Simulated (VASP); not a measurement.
# LiPb (R-3m) in VASP: notebook, part 2 of 2

VASP 6.6.1. Earlier steps stand in the parts before.

## Step 5: Single point, r2SCAN (strain +0.050 along x and y, -0.050 along z)

Contents of POSCAR:

```
LiPb
1.0
    2.6181752981      1.5116042131      1.9595365000
   -2.6181752981      1.5116042131      1.9595365000
    0.0000000000     -3.0232084263      1.9595365000
Li Pb
1 1
Direct
    0.5000000000      0.5000000000      0.5000000000
    0.0000000000      0.0000000000      0.0000000000
```

Contents of INCAR.step1:

```
SYSTEM = LiPb
PREC     = Accurate       ! precision mode
ENCUT    = 520            ! plane-wave cutoff, eV
ISMEAR   = 0              ! smearing method
SIGMA    = 0.15           ! smearing width, eV
LREAL    = .FALSE.        ! projectors in reciprocal space
LASPH    = .TRUE.         ! aspherical terms in the spheres
NELM     = 100            ! most SCF steps
NBANDS   = 16             ! bands
GGA      = PE             ! functional
ALGO     = Normal         ! electronic algorithm
EDIFF    = 1E-4           ! SCF threshold, eV
LWAVE    = .TRUE.         ! write WAVECAR
LCHARG   = .FALSE.        ! write CHGCAR
```

Contents of INCAR.step2:

```
SYSTEM = LiPb
PREC     = Accurate       ! precision mode
ENCUT    = 520            ! plane-wave cutoff, eV
EDIFF    = 1E-6           ! SCF threshold, eV
ISMEAR   = 0              ! smearing method
SIGMA    = 0.15           ! smearing width, eV
LREAL    = .FALSE.        ! projectors in reciprocal space
LASPH    = .TRUE.         ! aspherical terms in the spheres
NELM     = 100            ! most SCF steps
ALGO     = Normal         ! electronic algorithm
ISIF     = 2              ! what is computed and relaxed
LWAVE    = .FALSE.        ! write WAVECAR
LCHARG   = .FALSE.        ! write CHGCAR
METAGGA  = R2SCAN         ! meta-GGA
LMIXTAU  = .TRUE.       
NBANDS   = 16             ! bands
ISTART   = 1
```

Contents of KPOINTS:

```
regular mesh
0
G
  12 12 12
  0 0 0
```

Potentials or basis: VASP PAW PBE potentials, release 64 (Li_sv, Pb_d).

Run with:

```
$ cat potpaw_PBE.64/Li_sv/POTCAR potpaw_PBE.64/Pb_d/POTCAR > POTCAR
$ cp INCAR.step1 INCAR
$ mpirun -np 1 vasp_std > vasp.out
$ cp INCAR.step2 INCAR
$ mpirun -np 1 vasp_std > vasp.out
```

OUTCAR:

```text
SYSTEM = LiPb
   PREC = Accurate
   ENCUT = 520
   EDIFF = 1E-6
   ISMEAR = 0
   LREAL = .FALSE.
   LASPH = .TRUE.
   NELM = 100
   ISIF = 2
   METAGGA = R2SCAN
   ISTART = 1

 ion  position               nearest neighbor table
   1  0.500  0.500  0.500-   2 2.94   2 2.94   2 3.18   2 3.18   2 3.18   2 3.18   2 3.18   2 3.18

   2  0.000  0.000  0.000-   1 2.94   1 2.94   1 3.18   1 3.18   1 3.18   1 3.18   1 3.18   1 3.18

  LATTYP: Found a trigonal (rhomboedric) cell.
 ALAT       =     3.6027173749
 COS(alpha) =    -0.0562507972

  Lattice vectors:

 A1 = (   2.6181752981,   1.5116042131,   1.9595365000)
 A2 = (  -2.6181752981,   1.5116042131,   1.9595365000)
 A3 = (   0.0000000000,  -3.0232084263,   1.9595365000)

Analysis of symmetry for initial positions (statically):
=====================================================================
 Subroutine PRICEL returns:
 Original cell was already a primitive cell.

 Routine SETGRP: Setting up the symmetry group for a
 trigonal (rhombohedral) supercell.

 Subroutine GETGRP returns: Found 12 space group operations
 (whereof 12 operations were pure point group operations)
 out of a pool of 12 trial point group operations.

The static configuration has the point symmetry D_3d.

Analysis of symmetry for dynamics (positions and initial velocities):
=====================================================================
 Subroutine PRICEL returns:
 Original cell was already a primitive cell.

 Routine SETGRP: Setting up the symmetry group for a
 trigonal (rhombohedral) supercell.

 Subroutine GETGRP returns: Found 12 space group operations
 (whereof 12 operations were pure point group operations)
 out of a pool of 12 trial point group operations.

The dynamic configuration has the point symmetry D_3d.

 Subroutine INISYM returns: Found 12 space group operations
 (whereof 12 operations are pure point group operations),
 and found     1 'primitive' translations

----------------------------------------------------------------------------------------

[... 107 lines left out ...]
   ISMEAR =     0;   SIGMA  =   0.15  broadening in eV -4-tet -1-fermi 0-gaus
   EFERMI_NEDOS =   21; number of points for ismear=-14 and -15
   IALGO  =     38    algorithm
   IMIX   =      4    mixing-type and parameters
     AMIX     =   0.40;   BMIX     =  1.00
     AMIX_MAG =   1.60;   BMIX_MAG =  1.00
  volume/ion in A,a.u.               =      23.27       157.00
  Fermi-wavevector in a.u.,A,eV,Ry     =   1.170336  2.211615 18.635723  1.369687
  Thomas-Fermi vector in A             =   2.306796
   LORBIT       =      0    0 simple, 1 ext, 2 COOP (PROOUT), +10 PAW based schemes
   METAGGA = R2SCAN    functional components
   LHFCALC =     F    Hartree Fock is set to
   AEXX    =    0.0000 exact exchange contribution
   IVDW    =     0    specifies the selected vdW correction
   LEPSILON=     F    determine dielectric tensor
   LRPA    =     F    only Hartree local field effects (RPA)
 non-spin polarized calculation
 Gauss-broadening in eV      SIGMA  =   0.15
  energy-cutoff  :      520.00
  volume of cell :       46.53
 maximum number of plane-waves:      1270
   NGX = 13   NGY = 13   NGZ = 13

 number of electron      17.0000007 magnetization

 Free energy of the ion-electron system (eV)
  ---------------------------------------------------
  ext. energy  EPLUGINS =         0.00000000
  ---------------------------------------------------
  free energy    TOTEN  =       -59.28592586 eV

  energy without entropy =      -59.27624501  energy(sigma->0) =      -59.28108544

 E-fermi :   5.0765     XC(G=0):  -9.9568

 val. band max:        5.0559127843   @ k =   0.4167   0.2500   0.2500
 cond. band min:       5.0813420838   @ k =   0.5000   0.3333   0.3333
 fundamental gap:      0.0254292995
 Fermi energy:         5.0765223555

 k-point     1 :       0.0000    0.0000    0.0000
  band No.  band energies     occupation
      1     -43.4521      2.00000
      2     -12.3696      2.00000
      3     -12.3696      2.00000
      4     -12.1567      2.00000
      5     -12.1424      2.00000
      6     -12.1424      2.00000
[... 433 lines left out ...]
      3     -12.2395      2.00000
      4     -12.2092      2.00000
      5     -12.1616      2.00000
      6     -12.1520      2.00000
[... 8 lines left out ...]
     15      15.9878      0.00000
     16      18.3841      0.00000

 [... further k-points ...]
[... 5 lines left out ...]
  --------------------------------------------------------------------------------------
  -------------------------------------------------------------------------------------
  Total       -0.7402647     -0.7402647      0.2213073      0.0000000     -0.0000000      0.0000000
  in kB      -25.4891999    -25.4891999      7.6201728      0.0000000     -0.0000000      0.0000000
  external PRESSURE =     -14.4527423 kB  Pullay stress =       0.0000000 kB

 VOLUME and BASIS-vectors are now :
 -----------------------------------------------------------------------------
  energy-cutoff  :      520.00
  volume of cell :       46.53
      direct lattice vectors                 reciprocal lattice vectors
     2.618175298  1.511604213  1.959536500     0.190972698  0.110258138  0.170108254
    -2.618175298  1.511604213  1.959536500    -0.190972698  0.110258138  0.170108254
     0.000000000 -3.023208426  1.959536500     0.000000000 -0.220516277  0.170108254

 POSITION                                       TOTAL-FORCE (eV/Angst)
 -----------------------------------------------------------------------------------
      0.00000     -0.00000      2.93930         0.000000      0.000000     -0.000000
      0.00000      0.00000      0.00000        -0.000000     -0.000000      0.000000
 -----------------------------------------------------------------------------------
    total drift:                               -0.000000     -0.000000      0.000000

  FREE ENERGIE OF THE ION-ELECTRON SYSTEM (eV)
  ---------------------------------------------------
  free  energy   TOTEN  =       -59.2859258616 eV

  energy  without entropy=      -59.2762450150  energy(sigma->0) =      -59.28108544
```

OUTCAR.step1:

```text
SYSTEM = LiPb
   PREC = Accurate
   ENCUT = 520
   ISMEAR = 0
   LREAL = .FALSE.
   LASPH = .TRUE.
[... 679 lines left out ...]
      0.00000     -0.00000      2.93930        -0.000000     -0.000000      0.000000
      0.00000      0.00000      0.00000         0.000000      0.000000     -0.000000
 -----------------------------------------------------------------------------------
    total drift:                               -0.000000     -0.000000      0.000000

  FREE ENERGIE OF THE ION-ELECTRON SYSTEM (eV)
  ---------------------------------------------------
  free  energy   TOTEN  =        -5.9930454479 eV

  energy  without entropy=       -5.9824374646  energy(sigma->0) =       -5.98774146
```

OSZICAR.step1:

```text
N       E                     dE             d eps       ncg     rms          rms(c)
DAV:   1     0.132639162001E+03    0.13264E+03   -0.77128E+03  6080   0.112E+03
DAV:   2     0.332459268910E+01   -0.12931E+03   -0.12434E+03  6664   0.306E+02
DAV:   3    -0.581988082140E+01   -0.91445E+01   -0.90475E+01 11296   0.729E+01
DAV:   4    -0.603189813286E+01   -0.21202E+00   -0.21112E+00  7416   0.888E+00
DAV:   5    -0.604011379994E+01   -0.82157E-02   -0.82119E-02  9816   0.171E+00    0.108E+00
DAV:   6    -0.600205212316E+01    0.38062E-01   -0.49333E-02  8016   0.333E+00    0.527E-01
DAV:   7    -0.599362879078E+01    0.84233E-02   -0.18493E-02  8536   0.178E+00    0.159E-01
DAV:   8    -0.599303685770E+01    0.59193E-03   -0.13209E-03  8608   0.475E-01    0.156E-02
DAV:   9    -0.599304544793E+01   -0.85902E-05   -0.10826E-04  6432   0.100E-01
   1 F= -.59930454E+01 E0= -.59877415E+01  d E =-.106080E-01
```

It took 6.4 min on 1 thread of Intel Xeon Platinum 8259CL at 2.50GHz (Skylake/Cascade Lake), shared host; peak memory 0.26 GiB.

What came out:

```yaml
Free_energy: -59.2859 eV
Band_gap_on_the_k_mesh: zero (an odd number of electrons rules out a gap without spin polarisation)
```

Levels at points of the mesh, in eV from the Fermi level:
```csv
k point,band 5,band 6,band 7,band 8,band 9,band 10,band 11,band 12,band 13,band 14
"(0.00, 0.00, 0.00)",-17.22,-17.22,-10.81,1.91,2.65,2.65,5.89,6.69,6.69,12.44
"(0.50, 0.00, 0.00)",-17.24,-17.22,-9.30,-4.00,4.33,4.68,6.12,7.81,7.99,8.89
"(0.50, 0.50, 0.00)",-17.28,-17.10,-7.63,-3.00,-2.58,2.67,6.12,8.66,9.37,10.74
"(0.50, 0.50, 0.50)",-17.10,-17.10,-6.12,-0.88,-0.88,-0.28,2.62,2.62,3.44,7.14
```

Caveat: the cell differs from its parent crystal (strain +0.050 along x and y, -0.050 along z); the cutoff is under 1.25 times the usual one of these potentials, so pressure, stress and relaxed cells hold a basis-set (Pulay) error; the PAW data sets were made with another functional, which shifts forces and pressure a little; spin-orbit coupling is left out, which moves the levels of the heavy elements.

## Step 6: Single point, r2SCAN (strain +0.000 along x and y, +0.050 along z)

Contents of POSCAR:

```
LiPb
1.0
    2.4935002839      1.4396230601      2.1658035000
   -2.4935002839      1.4396230601      2.1658035000
    0.0000000000     -2.8792461203      2.1658035000
Li Pb
1 1
Direct
    0.5000000000      0.5000000000      0.5000000000
    0.0000000000      0.0000000000      0.0000000000
```

Contents of INCAR.step1:

```
PREC     = Accurate       # precision mode
ENCUT    = 520            # plane-wave cutoff, eV
ISMEAR   = 0              # smearing method
SIGMA    = 0.15           # smearing width, eV
LREAL    = False          # projectors in reciprocal space
LASPH    = True           # aspherical terms in the spheres
NELM     = 100            # most SCF steps
NBANDS   = 16             # bands
GGA      = PE             # functional
ALGO     = Normal         # electronic algorithm
EDIFF    = 1E-4           # SCF threshold, eV
LWAVE    = True           # write WAVECAR
LCHARG   = False          # write CHGCAR
```

Contents of INCAR.step2:

```
PREC     = Accurate       # precision mode
ENCUT    = 520            # plane-wave cutoff, eV
EDIFF    = 1E-6           # SCF threshold, eV
ISMEAR   = 0              # smearing method
SIGMA    = 0.15           # smearing width, eV
LREAL    = False          # projectors in reciprocal space
LASPH    = True           # aspherical terms in the spheres
NELM     = 100            # most SCF steps
ALGO     = Normal         # electronic algorithm
ISIF     = 2              # what is computed and relaxed
LWAVE    = False          # write WAVECAR
LCHARG   = True           # write CHGCAR
METAGGA  = R2SCAN         # meta-GGA
LMIXTAU  = True         
LELF     = True           # ELF
LVHAR    = True         
NBANDS   = 16             # bands
ISTART   = 1
```

Contents of KPOINTS:

```
Automatic mesh
0
Gamma
  12 12 12
```

Potentials or basis: VASP PAW PBE potentials, release 64 (Li_sv, Pb_d).

Run with:

```
$ cat potpaw_PBE.64/Li_sv/POTCAR potpaw_PBE.64/Pb_d/POTCAR > POTCAR
$ cp INCAR.step1 INCAR
$ mpirun -np 1 vasp_std > vasp.out
$ cp INCAR.step2 INCAR
$ mpirun -np 1 vasp_std > vasp.out
```

It took 6.2 min on 1 thread of Intel Xeon Platinum 8259CL at 2.50GHz (Skylake/Cascade Lake), shared host; peak memory 0.26 GiB.

The run converged. Its results:

- Free energy: -59.3004 eV
- Band gap on the k mesh: zero (an odd number of electrons rules out a gap without spin polarisation)

Levels at points of the mesh, in eV from the Fermi level:
```csv
k point,band 6,band 7,band 8,band 9,band 10,band 11,band 12,band 13
"(0.00, 0.00, 0.00)",-17.22,-10.81,2.21,2.21,2.70,5.85,6.65,6.65
"(0.50, 0.00, 0.00)",-17.22,-9.30,-4.01,4.38,4.67,6.22,7.62,8.11
"(0.50, 0.50, 0.00)",-17.10,-7.63,-2.94,-2.65,2.63,6.16,8.93,9.68
"(0.50, 0.50, 0.50)",-17.10,-6.10,-1.02,-0.53,-0.53,2.57,2.99,2.99
```

Caveat: the cell differs from its parent crystal (strain +0.000 along x and y, +0.050 along z); the cutoff is under 1.25 times the usual one of these potentials, so pressure, stress and relaxed cells hold a basis-set (Pulay) error; the PAW data sets were made with another functional, which shifts forces and pressure a little; spin-orbit coupling is left out, which moves the levels of the heavy elements.

## Step 7: Summary

| cell | gap on the mesh (eV) |
| --- | --- |
| a = 3.546 Å, angles 86.6°, 2 atoms | none |
| a = 3.631 Å, angles 92.3°, 2 atoms | none |
| a = 3.543 Å, angles 92.4°, 2 atoms | none |
| a = 3.603 Å, angles 93.2°, 2 atoms | none |
| a = 3.603 Å, angles 87.6°, 2 atoms | none |

Alike in all rows: task single point; level r2SCAN; potentials or basis VASP PAW PBE potentials, release 64 (Li_sv, Pb_d); no spin polarisation; k mesh 12 × 12 × 12; cutoff (eV) 520; smearing gaussian 0.15 eV.

Caveats: the cutoff is under 1.25 times the usual one of these potentials, so pressure, stress and relaxed cells hold a basis-set (Pulay) error; the PAW data sets were made with another functional, which shifts forces and pressure a little; spin-orbit coupling is left out, which moves the levels of the heavy elements.

Absolute energies hang on the potentials; compare differences alone.

The gap in the log of VASP goes by the Fermi energy; the results here count the filled bands.